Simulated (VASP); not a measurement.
# Si (Fd-3m) in VASP: single point with LDA

Aim: the single point of Si with LDA.

Everything below comes from runs of VASP 6.6.1. Logs are shortened: lines on timing, memory, paths and dates and some standing lists are left out, and cuts for length are marked.

### 1 The cell of the first run

The structure is cubic, space group Fd-3m (No. 227). The conventional cell has a = 5.402 Å, b = 5.402 Å, c = 5.402 Å, α = 90.00°, β = 90.00°, γ = 90.00°. Within 3.1 Å of Si (site symmetry -43m) lie 4 Si at 2.34 Å.

### 2 Single point, LDA

INCAR

```
PREC     = Accurate       # precision mode
ENCUT    = 520            # plane-wave cutoff, eV
EDIFF    = 1E-7           # SCF threshold, eV
ISMEAR   = 0              # smearing method
SIGMA    = 0.02           # smearing width, eV
LREAL    = False          # projectors in reciprocal space
LASPH    = True           # aspherical terms in the spheres
NELM     = 60             # most SCF steps
ALGO     = Normal         # electronic algorithm
ISIF     = 2              # what is computed and relaxed
LWAVE    = False          # write WAVECAR
LCHARG   = False          # write CHGCAR
GGA      = CA             # functional
NBANDS   = 11             # bands
```

KPOINTS

```
regular mesh
0
Gamma
  12 12 12
```

POSCAR

```
Si
1.0
    0.0000000000      2.7009711439      2.7009711439
    2.7009711439      0.0000000000      2.7009711439
    2.7009711439      2.7009711439      0.0000000000
Si
2
Direct
    0.7500000000      0.7500000000      0.7500000000
    0.5000000000      0.5000000000      0.5000000000
```

Potentials or basis: VASP PAW LDA potentials, release 64 (Si).

Started as:

```console
$ cat potpaw_LDA.64/Si/POTCAR > POTCAR
$ mpirun -np 1 vasp_std > vasp.out
```

OUTCAR:

```text
PREC = Accurate
   ENCUT = 520
   EDIFF = 1E-7
   ISMEAR = 0
   LREAL = False
   LASPH = True
   NELM = 60
   ISIF = 2
   GGA = CA

 ion  position               nearest neighbor table
   1  0.750  0.750  0.750-   2 2.34   2 2.34   2 2.34   2 2.34
   2  0.500  0.500  0.500-   1 2.34   1 2.34   1 2.34   1 2.34

  LATTYP: Found a face centered cubic cell.
 ALAT       =     5.4019422878

  Lattice vectors:

 A1 = (   0.0000000000,   2.7009711439,   2.7009711439)
 A2 = (   2.7009711439,   0.0000000000,   2.7009711439)
 A3 = (   2.7009711439,   2.7009711439,   0.0000000000)

Analysis of symmetry for initial positions (statically):
=====================================================================
 Subroutine PRICEL returns:
 Original cell was already a primitive cell.

 Routine SETGRP: Setting up the symmetry group for a
 face centered cubic supercell.

 Subroutine GETGRP returns: Found 48 space group operations
 (whereof 24 operations were pure point group operations)
 out of a pool of 48 trial point group operations.

The static configuration has the point symmetry T_d .
 The point group associated with its full space group is O_h .

Analysis of symmetry for dynamics (positions and initial velocities):
=====================================================================
 Subroutine PRICEL returns:
 Original cell was already a primitive cell.

 Routine SETGRP: Setting up the symmetry group for a
 face centered cubic supercell.

 Subroutine GETGRP returns: Found 48 space group operations
 (whereof 24 operations were pure point group operations)
 out of a pool of 48 trial point group operations.

The dynamic configuration has the point symmetry T_d .
 The point group associated with its full space group is O_h .

 Subroutine INISYM returns: Found 48 space group operations
 (whereof 24 operations are pure point group operations),
 and found     1 'primitive' translations

----------------------------------------------------------------------------------------

                                     Primitive cell

  volume of cell :      39.4085

  direct lattice vectors                    reciprocal lattice vectors
     0.000000000  2.700971144  2.700971144    -0.185118601  0.185118601  0.185118601
     2.700971144  0.000000000  2.700971144     0.185118601 -0.185118601  0.185118601
     2.700971144  2.700971144  0.000000000     0.185118601  0.185118601 -0.185118601

  length of vectors
     3.819750023  3.819750023  3.819750023     0.320634823  0.320634823  0.320634823

  position of ions in fractional coordinates (direct lattice)
     0.750000000  0.750000000  0.750000000
     0.500000000  0.500000000  0.500000000

  ion indices of the primitive-cell ions
   primitive index   ion index
                 1           1
                 2           2

----------------------------------------------------------------------------------------

 KPOINTS: regular mesh

Automatic generation of k-mesh.
 Grid dimensions read from file:
 generate k-points for:   12   12   12

 Generating k-lattice:

  Cartesian coordinates                     Fractional coordinates (reciprocal lattice)
    -0.015426550  0.015426550  0.015426550     0.083333333  0.000000000  0.000000000
     0.015426550 -0.015426550  0.015426550     0.000000000  0.083333333  0.000000000
     0.015426550  0.015426550 -0.015426550     0.000000000  0.000000000  0.083333333

  Length of vectors
     0.026719569  0.026719569  0.026719569

  Shift w.r.t. Gamma in fractional coordinates (k-lattice)
     0.000000000  0.000000000  0.000000000

 Subroutine IBZKPT returns following result:
 ===========================================

 Found     72 irreducible k-points:

 Following reciprocal coordinates:
            Coordinates               Weight
  0.000000  0.000000  0.000000      1.000000
  0.083333  0.000000  0.000000      8.000000
  0.166667  0.000000  0.000000      8.000000
  0.250000  0.000000  0.000000      8.000000
  0.333333  0.000000  0.000000      8.000000
  0.416667  0.000000  0.000000      8.000000
[... 16 lines left out ...]
  0.500000  0.166667  0.000000     24.000000
 -0.416667  0.166667  0.000000     24.000000
 [... further k-points ...]
   k-points           NKPTS =     72   k-points in BZ     NKDIM =     72   number of bands    NBANDS=     11
   number of dos      NEDOS =    301   number of ions     NIONS =      2
   total plane-waves  NPLWV =  21952
   dimension x,y,z NGX =    28 NGY =   28 NGZ =   28
   dimension x,y,z NGXF=    56 NGYF=   56 NGZF=   56
   ions per type =               2
   NGX,Y,Z   is equivalent  to a cutoff of  12.19, 12.19, 12.19 a.u.
   NGXF,Y,Z  is equivalent  to a cutoff of  24.37, 24.37, 24.37 a.u.
 SYSTEM =  unknown system
   PREC   = accura    normal or accurate (medium, high low for compatibility)
   ISTART =      0    job   : 0-new  1-cont  2-samecut
   ICHARG =      2    charge: 1-file 2-atom 10-const
   ISPIN  =      1    spin polarized calculation?
   LNONCOLLINEAR =      F non collinear calculations
   LSORBIT =      F    spin-orbit coupling
   LASPH  =      T    aspherical Exc in radial PAW
   ENCUT  =  520.0 eV  38.22 Ry    6.18 a.u.   7.10  7.10  7.10*2*pi/ulx,y,z
   NELM   =     60;   NELMIN=  2; NELMDL= -5     # of ELM steps
   EDIFF  = 0.1E-06   stopping-criterion for ELM
   LREAL  =      F    real-space projection
   EDIFFG = 0.1E-05   stopping-criterion for IOM
   NSW    =      0    number of steps for IOM
   IBRION =     -1    ionic relax: 0-MD 1-quasi-New 2-CG
   NFREE  =      0    steps in history (QN), initial steepest desc. (CG)
   ISIF   =      2    stress and relaxation
   ISYM   =      2    0-nonsym 1-usesym 2-fastsym
   POTIM  = 0.5000    time-step for ionic-motion
   TEBEG  =    0.0;   TEEND  =   0.0 temperature during run
   PSTRESS=    0.0 pullay stress
   NELECT =       8.0000    total number of electrons
   NUPDOWN=      -1.0000    fix difference up-down
   EMIN   =  10.00;   EMAX   =-10.00  energy-range for DOS
   EFERMI =   0.00;   METHOD = LEGACY
   ISMEAR =     0;   SIGMA  =   0.02  broadening in eV -4-tet -1-fermi 0-gaus
   EFERMI_NEDOS =   21; number of points for ismear=-14 and -15
   IALGO  =     38    algorithm
   IMIX   =      4    mixing-type and parameters
     AMIX     =   0.40;   BMIX     =  1.00
     AMIX_MAG =   1.60;   BMIX_MAG =  1.00
  volume/ion in A,a.u.               =      19.70       132.97
  Fermi-wavevector in a.u.,A,eV,Ry     =   0.962147  1.818195 12.595285  0.925727
  Thomas-Fermi vector in A             =   2.091581
   LORBIT       =      0    0 simple, 1 ext, 2 COOP (PROOUT), +10 PAW based schemes
   GGA     = CA    functional components
   LHFCALC =     F    Hartree Fock is set to
   AEXX    =    0.0000 exact exchange contribution
   IVDW    =     0    specifies the selected vdW correction
   LEPSILON=     F    determine dielectric tensor
   LRPA    =     F    only Hartree local field effects (RPA)
 non-spin polarized calculation
 Gauss-broadening in eV      SIGMA  =   0.02
  energy-cutoff  :      520.00
  volume of cell :       39.41
 maximum number of plane-waves:      1074
   NGX = 15   NGY = 15   NGZ = 15

 number of electron       8.0000001 magnetization

 Free energy of the ion-electron system (eV)
  ---------------------------------------------------
  ext. energy  EPLUGINS =         0.00000000
  ---------------------------------------------------
  free energy    TOTEN  =       -11.91974442 eV

  energy without entropy =      -11.91974442  energy(sigma->0) =      -11.91974442

 E-fermi :   6.0934     XC(G=0):  -9.6658

 val. band max:        5.9331379333   @ k =   0.0000   0.0000   0.0000
 cond. band min:       6.3752297551   @ k =   0.4167   0.4167   0.0000
 fundamental gap:      0.4420918218
 Fermi energy:         6.0933845613

 k-point     1 :       0.0000    0.0000    0.0000
  band No.  band energies     occupation
      1      -6.1334      2.00000
      2       5.9331      2.00000
      3       5.9331      2.00000
      4       5.9331      2.00000
      5       8.4642      0.00000
      6       8.4642      0.00000
      7       8.4642      0.00000
      8       9.3254      0.00000
      9      13.6693      0.00000
     10      13.6693      0.00000
     11      13.6788      0.00000

 k-point     2 :       0.0833    0.0000    0.0000
  band No.  band energies     occupation
      1      -6.0411      2.00000
      2       5.0642      2.00000
      3       5.7866      2.00000
      4       5.7866      2.00000
      5       8.5101      0.00000
      6       8.6791      0.00000
      7       8.6791      0.00000
      8       9.9809      0.00000
      9      13.3829      0.00000
     10      13.3829      0.00000
     11      14.0779      0.00000

 k-point     3 :       0.1667    0.0000    0.0000
  band No.  band energies     occupation
      1      -5.7671      2.00000
      2       3.5254      2.00000
      3       5.4757      2.00000
      4       5.4757      2.00000
      5       8.2467      0.00000
      6       9.1191      0.00000
      7       9.1191      0.00000
      8      11.3901      0.00000
      9      12.9965      0.00000
     10      12.9965      0.00000
     11      14.8476      0.00000
[... 267 lines left out ...]
 k-point    23 :       0.5000    0.1667    0.0000
  band No.  band energies     occupation
      1      -3.5976      2.00000
      2      -0.7467      2.00000
      3       3.1069      2.00000
      4       4.1323      2.00000
      5       7.8888      0.00000
      6      10.0078      0.00000
      7      10.5201      0.00000
      8      12.3087      0.00000
      9      15.2528      0.00000
     10      16.4134      0.00000
     11      17.6666      0.00000

 k-point    24 :      -0.4167    0.1667    0.0000
  band No.  band energies     occupation
      1      -3.4789      2.00000
      2      -0.9115      2.00000
      3       2.8879      2.00000
      4       4.3205      2.00000
      5       8.0416      0.00000
      6       9.9521      0.00000
      7      10.2904      0.00000
      8      13.8668      0.00000
      9      14.4241      0.00000
     10      14.7072      0.00000
     11      17.0302      0.00000

 [... further k-points ...]

------------------------ aborting loop because EDIFF is reached ----------------------------------------

  FORCE on cell =-STRESS in cart. coord.  units (eV):
  Direction    XX          YY          ZZ          XY          YZ          ZX
  --------------------------------------------------------------------------------------
  -------------------------------------------------------------------------------------
  Total        0.0117165      0.0117165      0.0117165      0.0000000      0.0000000      0.0000000
  in kB        0.4763425      0.4763425      0.4763425      0.0000000      0.0000000      0.0000000
  external PRESSURE =       0.4763425 kB  Pullay stress =       0.0000000 kB

 VOLUME and BASIS-vectors are now :
 -----------------------------------------------------------------------------
  energy-cutoff  :      520.00
  volume of cell :       39.41
      direct lattice vectors                 reciprocal lattice vectors
     0.000000000  2.700971144  2.700971144    -0.185118601  0.185118601  0.185118601
     2.700971144  0.000000000  2.700971144     0.185118601 -0.185118601  0.185118601
     2.700971144  2.700971144  0.000000000     0.185118601  0.185118601 -0.185118601

 POSITION                                       TOTAL-FORCE (eV/Angst)
 -----------------------------------------------------------------------------------
      4.05146      4.05146      4.05146         0.000000      0.000000      0.000000
      2.70097      2.70097      2.70097        -0.000000     -0.000000     -0.000000
 -----------------------------------------------------------------------------------
    total drift:                                0.000000      0.000000     -0.000000

  FREE ENERGIE OF THE ION-ELECTRON SYSTEM (eV)
  ---------------------------------------------------
  free  energy   TOTEN  =       -11.9197444239 eV

  energy  without entropy=      -11.9197444239  energy(sigma->0) =      -11.91974442
```

Run time: 39 s. Hardware: 1 thread of Intel Xeon 8259CL, shared host; peak memory 0.15 GiB.

What came out:

```yaml
Free_energy: -11.9197 eV
Pressure: 0.0 GPa
Band_gap_on_the_k_mesh: 0.44 eV, indirect (least direct gap 2.53 eV)
```
